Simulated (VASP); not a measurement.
# K3Ba (C2) in VASP: single point with PBEsol

Aim: the single point of K3Ba with PBEsol.

Everything below comes from runs of VASP 6.6.1. Logs are shortened: lines on timing, memory, paths and dates and some standing lists are left out, and cuts for length are marked.

**1. The cell of the first run**

Symmetry: C2, No. 5, monoclinic system. The conventional cell has a = 13.246 Å, b = 7.681 Å, c = 7.808 Å, α = 90.00°, β = 125.42°, γ = 90.00°. Within 5.8 Å of K (site symmetry 1) lie 10 K at 4.44 to 5.61 Å and 4 Ba at 4.65 to 4.87 Å. K (site symmetry 2) has 8 K at 4.44 to 4.83 Å and 6 Ba at 5.22 to 5.75 Å within 5.8 Å.

**2. Single point, PBEsol (strained and its atoms moved)**

File INCAR:

```
SYSTEM = K3Ba
PREC     = Accurate       ! precision mode
ENCUT    = 520            ! plane-wave cutoff, eV
EDIFF    = 1E-6           ! SCF threshold, eV
ISMEAR   = 0              ! smearing method
SIGMA    = 0.1            ! smearing width, eV
LREAL    = .False.        ! projectors in reciprocal space
LASPH    = .True.         ! aspherical terms in the spheres
NELM     = 100            ! most SCF steps
ALGO     = Normal         ! electronic algorithm
ISIF     = 2              ! what is computed and relaxed
LWAVE    = .False.        ! write WAVECAR
LCHARG   = .False.        ! write CHGCAR
GGA      = PS             ! functional
NBANDS   = 26             ! bands
```

File KPOINTS:

```
regular mesh
0
Gamma
  6 6 6
  0 0 0
```

File POSCAR:

```
K3Ba
1.0
    0.0000000000      5.4309838642      5.4309838642
    5.3740380532     -0.0217086241      5.4526924882
    5.4207063513      5.4993607863     -0.0683769222
K Ba
3 1
Direct
    0.2366360502      0.2616478802      0.2582345862
    0.7565185166      0.7383521198      0.7417654138
    0.5278012430      0.5000000000      0.5000000000
   -0.0209558098      0.0000000000      0.0000000000
```

Potentials or basis: VASP PAW PBE potentials, release 64 (K_sv, Ba_sv).

Run with:

```console
$ cat potpaw_PBE.64/K_sv/POTCAR potpaw_PBE.64/Ba_sv/POTCAR > POTCAR
$ mpirun -np 1 vasp_std > vasp.out
```

OUTCAR:

```text
SYSTEM = K3Ba
   PREC = Accurate
   ENCUT = 520
   EDIFF = 1E-6
   ISMEAR = 0
   LREAL = .False.
   LASPH = .True.
   NELM = 100
   ISIF = 2
   GGA = PS

 ion  position               nearest neighbor table
   1  0.237  0.262  0.258-
   2  0.757  0.738  0.742-
   3  0.528  0.500  0.500-
   4  0.979  0.000  0.000-

  LATTYP: Found a base centered monoclinic cell.
 ALAT       =    13.2461041467
 B/A-ratio  =     0.5798362260
 C/A-ratio  =     0.5894646924
 COS(beta)  =    -0.5796114654

  Lattice vectors:

 A1 = (   5.3740380532,  -0.0217086241,   5.4526924882)
 A2 = (   5.3740380532,  -5.4526924883,   0.0217086240)
 A3 = (   0.0466682981,   5.5210694104,  -5.5210694104)

Analysis of symmetry for initial positions (statically):
=====================================================================
 Subroutine PRICEL returns:
 Original cell was already a primitive cell.

 Routine SETGRP: Setting up the symmetry group for a
 base centered monoclinic supercell.

 Subroutine GETGRP returns: Found  2 space group operations
 (whereof  2 operations were pure point group operations)
 out of a pool of  4 trial point group operations.

The static configuration has the point symmetry C_2 .

Analysis of symmetry for dynamics (positions and initial velocities):
=====================================================================
 Subroutine PRICEL returns:
 Original cell was already a primitive cell.

 Routine SETGRP: Setting up the symmetry group for a
 base centered monoclinic supercell.

 Subroutine GETGRP returns: Found  2 space group operations
 (whereof  2 operations were pure point group operations)
 out of a pool of  4 trial point group operations.

The dynamic configuration has the point symmetry C_2 .

 Subroutine INISYM returns: Found  2 space group operations
 (whereof  2 operations are pure point group operations),
 and found     1 'primitive' translations

----------------------------------------------------------------------------------------

                                     Primitive cell

  volume of cell :     323.6668

  direct lattice vectors                    reciprocal lattice vectors
     0.000000000  5.430983864  5.430983864    -0.092641058  0.092455887  0.091672814
     5.374038053 -0.021708624  5.452692488     0.093424131 -0.090957011  0.090957011
     5.420706351  5.499360786 -0.068376922     0.091857985  0.090173938 -0.090173938

  length of vectors
     7.680571038  7.655887384  7.722156552     0.159794748  0.158979320  0.157164143

  position of ions in fractional coordinates (direct lattice)
     0.236636050  0.261647880  0.258234586
     0.756518517  0.738352120  0.741765414
     0.527801243  0.500000000  0.500000000
     0.979044190  0.000000000  0.000000000

  ion indices of the primitive-cell ions
   primitive index   ion index
                 1           1
                 2           2
                 3           3
                 4           4

----------------------------------------------------------------------------------------

 KPOINTS: regular mesh

Automatic generation of k-mesh.
 Grid dimensions read from file:
 generate k-points for:    6    6    6

 Generating k-lattice:

  Cartesian coordinates                     Fractional coordinates (reciprocal lattice)
    -0.015440176  0.015409314  0.015278802     0.166666667  0.000000000  0.000000000
     0.015570689 -0.015159502  0.015159502     0.000000000  0.166666667 -0.000000000
     0.015309664  0.015028990 -0.015028990     0.000000000 -0.000000000  0.166666667

  Length of vectors
     0.026632458  0.026496553  0.026194024

  Shift w.r.t. Gamma in fractional coordinates (k-lattice)
     0.000000000  0.000000000  0.000000000

 Subroutine IBZKPT returns following result:
 ===========================================

 Found     68 irreducible k-points:

 Following reciprocal coordinates:
            Coordinates               Weight
  0.000000  0.000000  0.000000      1.000000
  0.166667 -0.000000  0.000000      4.000000
  0.333333 -0.000000 -0.000000      4.000000
  0.500000 -0.000000  0.000000      2.000000
  0.000000  0.166667 -0.000000      2.000000
  0.166667  0.166667 -0.000000      4.000000
[... 16 lines left out ...]
  0.500000 -0.000000  0.166667      4.000000
 -0.333333  0.000000  0.166667      4.000000
 [... further k-points ...]
   k-points           NKPTS =     68   k-points in BZ     NKDIM =     68   number of bands    NBANDS=     26
   number of dos      NEDOS =    301   number of ions     NIONS =      4
   total plane-waves  NPLWV = 216000
   dimension x,y,z NGX =    60 NGY =   60 NGZ =   60
   dimension x,y,z NGXF=   120 NGYF=  120 NGZF=  120
   ions per type =               3   1
   NGX,Y,Z   is equivalent  to a cutoff of  12.99, 13.03, 12.92 a.u.
   NGXF,Y,Z  is equivalent  to a cutoff of  25.97, 26.06, 25.83 a.u.
 SYSTEM =  K3Ba
   PREC   = accura    normal or accurate (medium, high low for compatibility)
   ISTART =      0    job   : 0-new  1-cont  2-samecut
   ICHARG =      2    charge: 1-file 2-atom 10-const
   ISPIN  =      1    spin polarized calculation?
   LNONCOLLINEAR =      F non collinear calculations
   LSORBIT =      F    spin-orbit coupling
   LASPH  =      T    aspherical Exc in radial PAW
   ENCUT  =  520.0 eV  38.22 Ry    6.18 a.u.  14.28 14.23 14.36*2*pi/ulx,y,z
   NELM   =    100;   NELMIN=  2; NELMDL= -5     # of ELM steps
   EDIFF  = 0.1E-05   stopping-criterion for ELM
   LREAL  =      F    real-space projection
   EDIFFG = 0.1E-04   stopping-criterion for IOM
   NSW    =      0    number of steps for IOM
   IBRION =     -1    ionic relax: 0-MD 1-quasi-New 2-CG
   NFREE  =      0    steps in history (QN), initial steepest desc. (CG)
   ISIF   =      2    stress and relaxation
   ISYM   =      2    0-nonsym 1-usesym 2-fastsym
   POTIM  = 0.5000    time-step for ionic-motion
   TEBEG  =    0.0;   TEEND  =   0.0 temperature during run
   PSTRESS=    0.0 pullay stress
   NELECT =      37.0000    total number of electrons
   NUPDOWN=      -1.0000    fix difference up-down
   EMIN   =  10.00;   EMAX   =-10.00  energy-range for DOS
   EFERMI =   0.00;   METHOD = LEGACY
   ISMEAR =     0;   SIGMA  =   0.10  broadening in eV -4-tet -1-fermi 0-gaus
   EFERMI_NEDOS =   21; number of points for ismear=-14 and -15
   IALGO  =     38    algorithm
   IMIX   =      4    mixing-type and parameters
     AMIX     =   0.40;   BMIX     =  1.00
     AMIX_MAG =   1.60;   BMIX_MAG =  1.00
  volume/ion in A,a.u.               =      80.92       546.05
  Fermi-wavevector in a.u.,A,eV,Ry     =   0.794528  1.501441  8.589019  0.631275
  Thomas-Fermi vector in A             =   1.900678
   LORBIT       =      0    0 simple, 1 ext, 2 COOP (PROOUT), +10 PAW based schemes
   GGA     = PS    functional components
   LHFCALC =     F    Hartree Fock is set to
   AEXX    =    0.0000 exact exchange contribution
   IVDW    =     0    specifies the selected vdW correction
   LEPSILON=     F    determine dielectric tensor
   LRPA    =     F    only Hartree local field effects (RPA)
 non-spin polarized calculation
 Gauss-broadening in eV      SIGMA  =   0.10
  energy-cutoff  :      520.00
  volume of cell :      323.67
 maximum number of plane-waves:      8748
 NGX is ok and might be reduce to    60
   NGX = 29   NGY = 29   NGZ = 29

 number of electron      36.9999998 magnetization

 Free energy of the ion-electron system (eV)
  ---------------------------------------------------
  ext. energy  EPLUGINS =         0.00000000
  ---------------------------------------------------
  free energy    TOTEN  =        -4.90138624 eV

  energy without entropy =       -4.87936850  energy(sigma->0) =       -4.89037737

 E-fermi :  -0.1004     XC(G=0):  -5.8127

 val. band max:       -0.1203411266   @ k =   0.0000   0.3333   0.3333
 cond. band min:      -0.0954407345   @ k =   0.3333   0.3333   0.0000
 fundamental gap:      0.0249003921
 Fermi energy:        -0.1003552154

 k-point     1 :       0.0000    0.0000    0.0000
  band No.  band energies     occupation
      1     -31.8915      2.00000
      2     -31.8239      2.00000
      3     -31.8235      2.00000
      4     -30.2098      2.00000
      5     -15.4402      2.00000
      6     -15.4343      2.00000
[... 18 lines left out ...]
     25       1.3903      0.00000
     26       2.5603      0.00000

 k-point     2 :       0.1667   -0.0000    0.0000
  band No.  band energies     occupation
      1     -31.8915      2.00000
      2     -31.8239      2.00000
      3     -31.8235      2.00000
      4     -30.2098      2.00000
      5     -15.4402      2.00000
      6     -15.4348      2.00000
[... 18 lines left out ...]
     25       1.4024      0.00000
     26       2.4771      0.00000

 k-point     3 :       0.3333   -0.0000   -0.0000
  band No.  band energies     occupation
      1     -31.8915      2.00000
      2     -31.8238      2.00000
      3     -31.8236      2.00000
      4     -30.2098      2.00000
      5     -15.4401      2.00000
      6     -15.4354      2.00000
[... 18 lines left out ...]
     25       1.3329      0.00000
     26       1.9181      0.00000

 k-point     4 :       0.5000   -0.0000    0.0000
  band No.  band energies     occupation
      1     -31.8914      2.00000
      2     -31.8238      2.00000
      3     -31.8237      2.00000
      4     -30.2098      2.00000
      5     -15.4398      2.00000
      6     -15.4354      2.00000
[... 18 lines left out ...]
     25       1.1546      0.00000
     26       1.6677      0.00000
[... 496 lines left out ...]
      1     -31.8915      2.00000
      2     -31.8239      2.00000
      3     -31.8236      2.00000
      4     -30.2098      2.00000
      5     -15.4404      2.00000
      6     -15.4364      2.00000
[... 18 lines left out ...]
     25       1.2835      0.00000
     26       2.1875      0.00000

 k-point    23 :       0.5000   -0.0000    0.1667
  band No.  band energies     occupation
      1     -31.8914      2.00000
      2     -31.8238      2.00000
      3     -31.8237      2.00000
      4     -30.2098      2.00000
      5     -15.4403      2.00000
      6     -15.4362      2.00000
[... 18 lines left out ...]
     25       1.2224      0.00000
     26       1.9383      0.00000

 k-point    24 :      -0.3333    0.0000    0.1667
  band No.  band energies     occupation
      1     -31.8914      2.00000
      2     -31.8238      2.00000
      3     -31.8237      2.00000
      4     -30.2098      2.00000
      5     -15.4407      2.00000
      6     -15.4355      2.00000
[... 18 lines left out ...]
     25       1.3416      0.00000
     26       1.9659      0.00000

 [... further k-points ...]
[... 5 lines left out ...]
  --------------------------------------------------------------------------------------
  -------------------------------------------------------------------------------------
  Total       -1.1428002     -1.1675677     -1.1675677     -0.0581513      0.0792692      0.0581513
  in kB       -5.6569545     -5.7795558     -5.7795558     -0.2878535      0.3923888      0.2878535
  external PRESSURE =      -5.7386887 kB  Pullay stress =       0.0000000 kB

 VOLUME and BASIS-vectors are now :
 -----------------------------------------------------------------------------
  energy-cutoff  :      520.00
  volume of cell :      323.67
      direct lattice vectors                 reciprocal lattice vectors
     0.000000000  5.430983864  5.430983864    -0.092641058  0.092455887  0.091672814
     5.374038053 -0.021708624  5.452692488     0.093424131 -0.090957011  0.090957011
     5.420706351  5.499360786 -0.068376922     0.091857985  0.090173938 -0.090173938

 POSITION                                       TOTAL-FORCE (eV/Angst)
 -----------------------------------------------------------------------------------
      2.80592      2.69961      2.69419        -0.045548      0.014475      0.000136
      7.98882      8.17185      8.08393         0.045548      0.000136      0.014475
      5.39737      5.60531      5.55864        -0.000000     -0.070912     -0.070912
      0.00000      5.31717      5.31717        -0.000000      0.056302      0.056302
 -----------------------------------------------------------------------------------
    total drift:                               -0.000000     -0.000206     -0.000206

  FREE ENERGIE OF THE ION-ELECTRON SYSTEM (eV)
  ---------------------------------------------------
  free  energy   TOTEN  =        -4.9013862374 eV

  energy  without entropy=       -4.8793685017  energy(sigma->0) =       -4.89037737
```

Run time: 5.4 min. Hardware: 1 thread of Intel Xeon 6975P-C (Granite Rapids), shared host; peak memory 0.81 GiB.

Results:

* Free energy: -4.9014 eV
* Pressure: -0.6 GPa
* Largest force: 0.100 eV/Å
* Band gap on the k mesh: zero (an odd number of electrons leaves a band half filled)

Forces on the atoms (eV/Å):
```
K   -0.046  0.014  0.000
K    0.046  0.000  0.014
K    0.000 -0.071 -0.071
Ba   0.000  0.056  0.056
```

Levels at points of the mesh, in eV from the Fermi level:
```
           k point  band 14  band 15  band 16  band 17  band 18  band 19  band 20  band 21  band 22  band 23
(0.00, 0.00, 0.00)   -15.20   -15.19   -15.18    -2.19     0.46     0.49     0.50     0.66     0.69     1.41
(0.50, 0.00, 0.00)   -15.20   -15.19   -15.18    -1.29    -0.89     0.40     0.43     0.69     1.04     1.06
(0.00, 0.50, 0.00)   -15.19   -15.19   -15.19    -1.26    -0.95     0.44     0.44     0.64     1.00     1.05
(0.50, 0.50, 0.00)   -15.20   -15.19   -15.18    -0.95    -0.65    -0.11     0.04     0.64     0.68     1.05
(0.00, 0.00, 0.50)   -15.19   -15.19   -15.18    -1.29    -0.96     0.43     0.46     0.66     1.00     1.04
(0.00, 0.50, 0.50)   -15.20   -15.19   -15.18    -0.92    -0.60    -0.13     0.02     0.59     0.67     1.09
```

Caveat: the cell differs from its parent crystal (strained and its atoms moved); the PAW data sets were made with another functional, which shifts forces and pressure a little; spin-orbit coupling is left out, which moves the levels of the heavy elements.
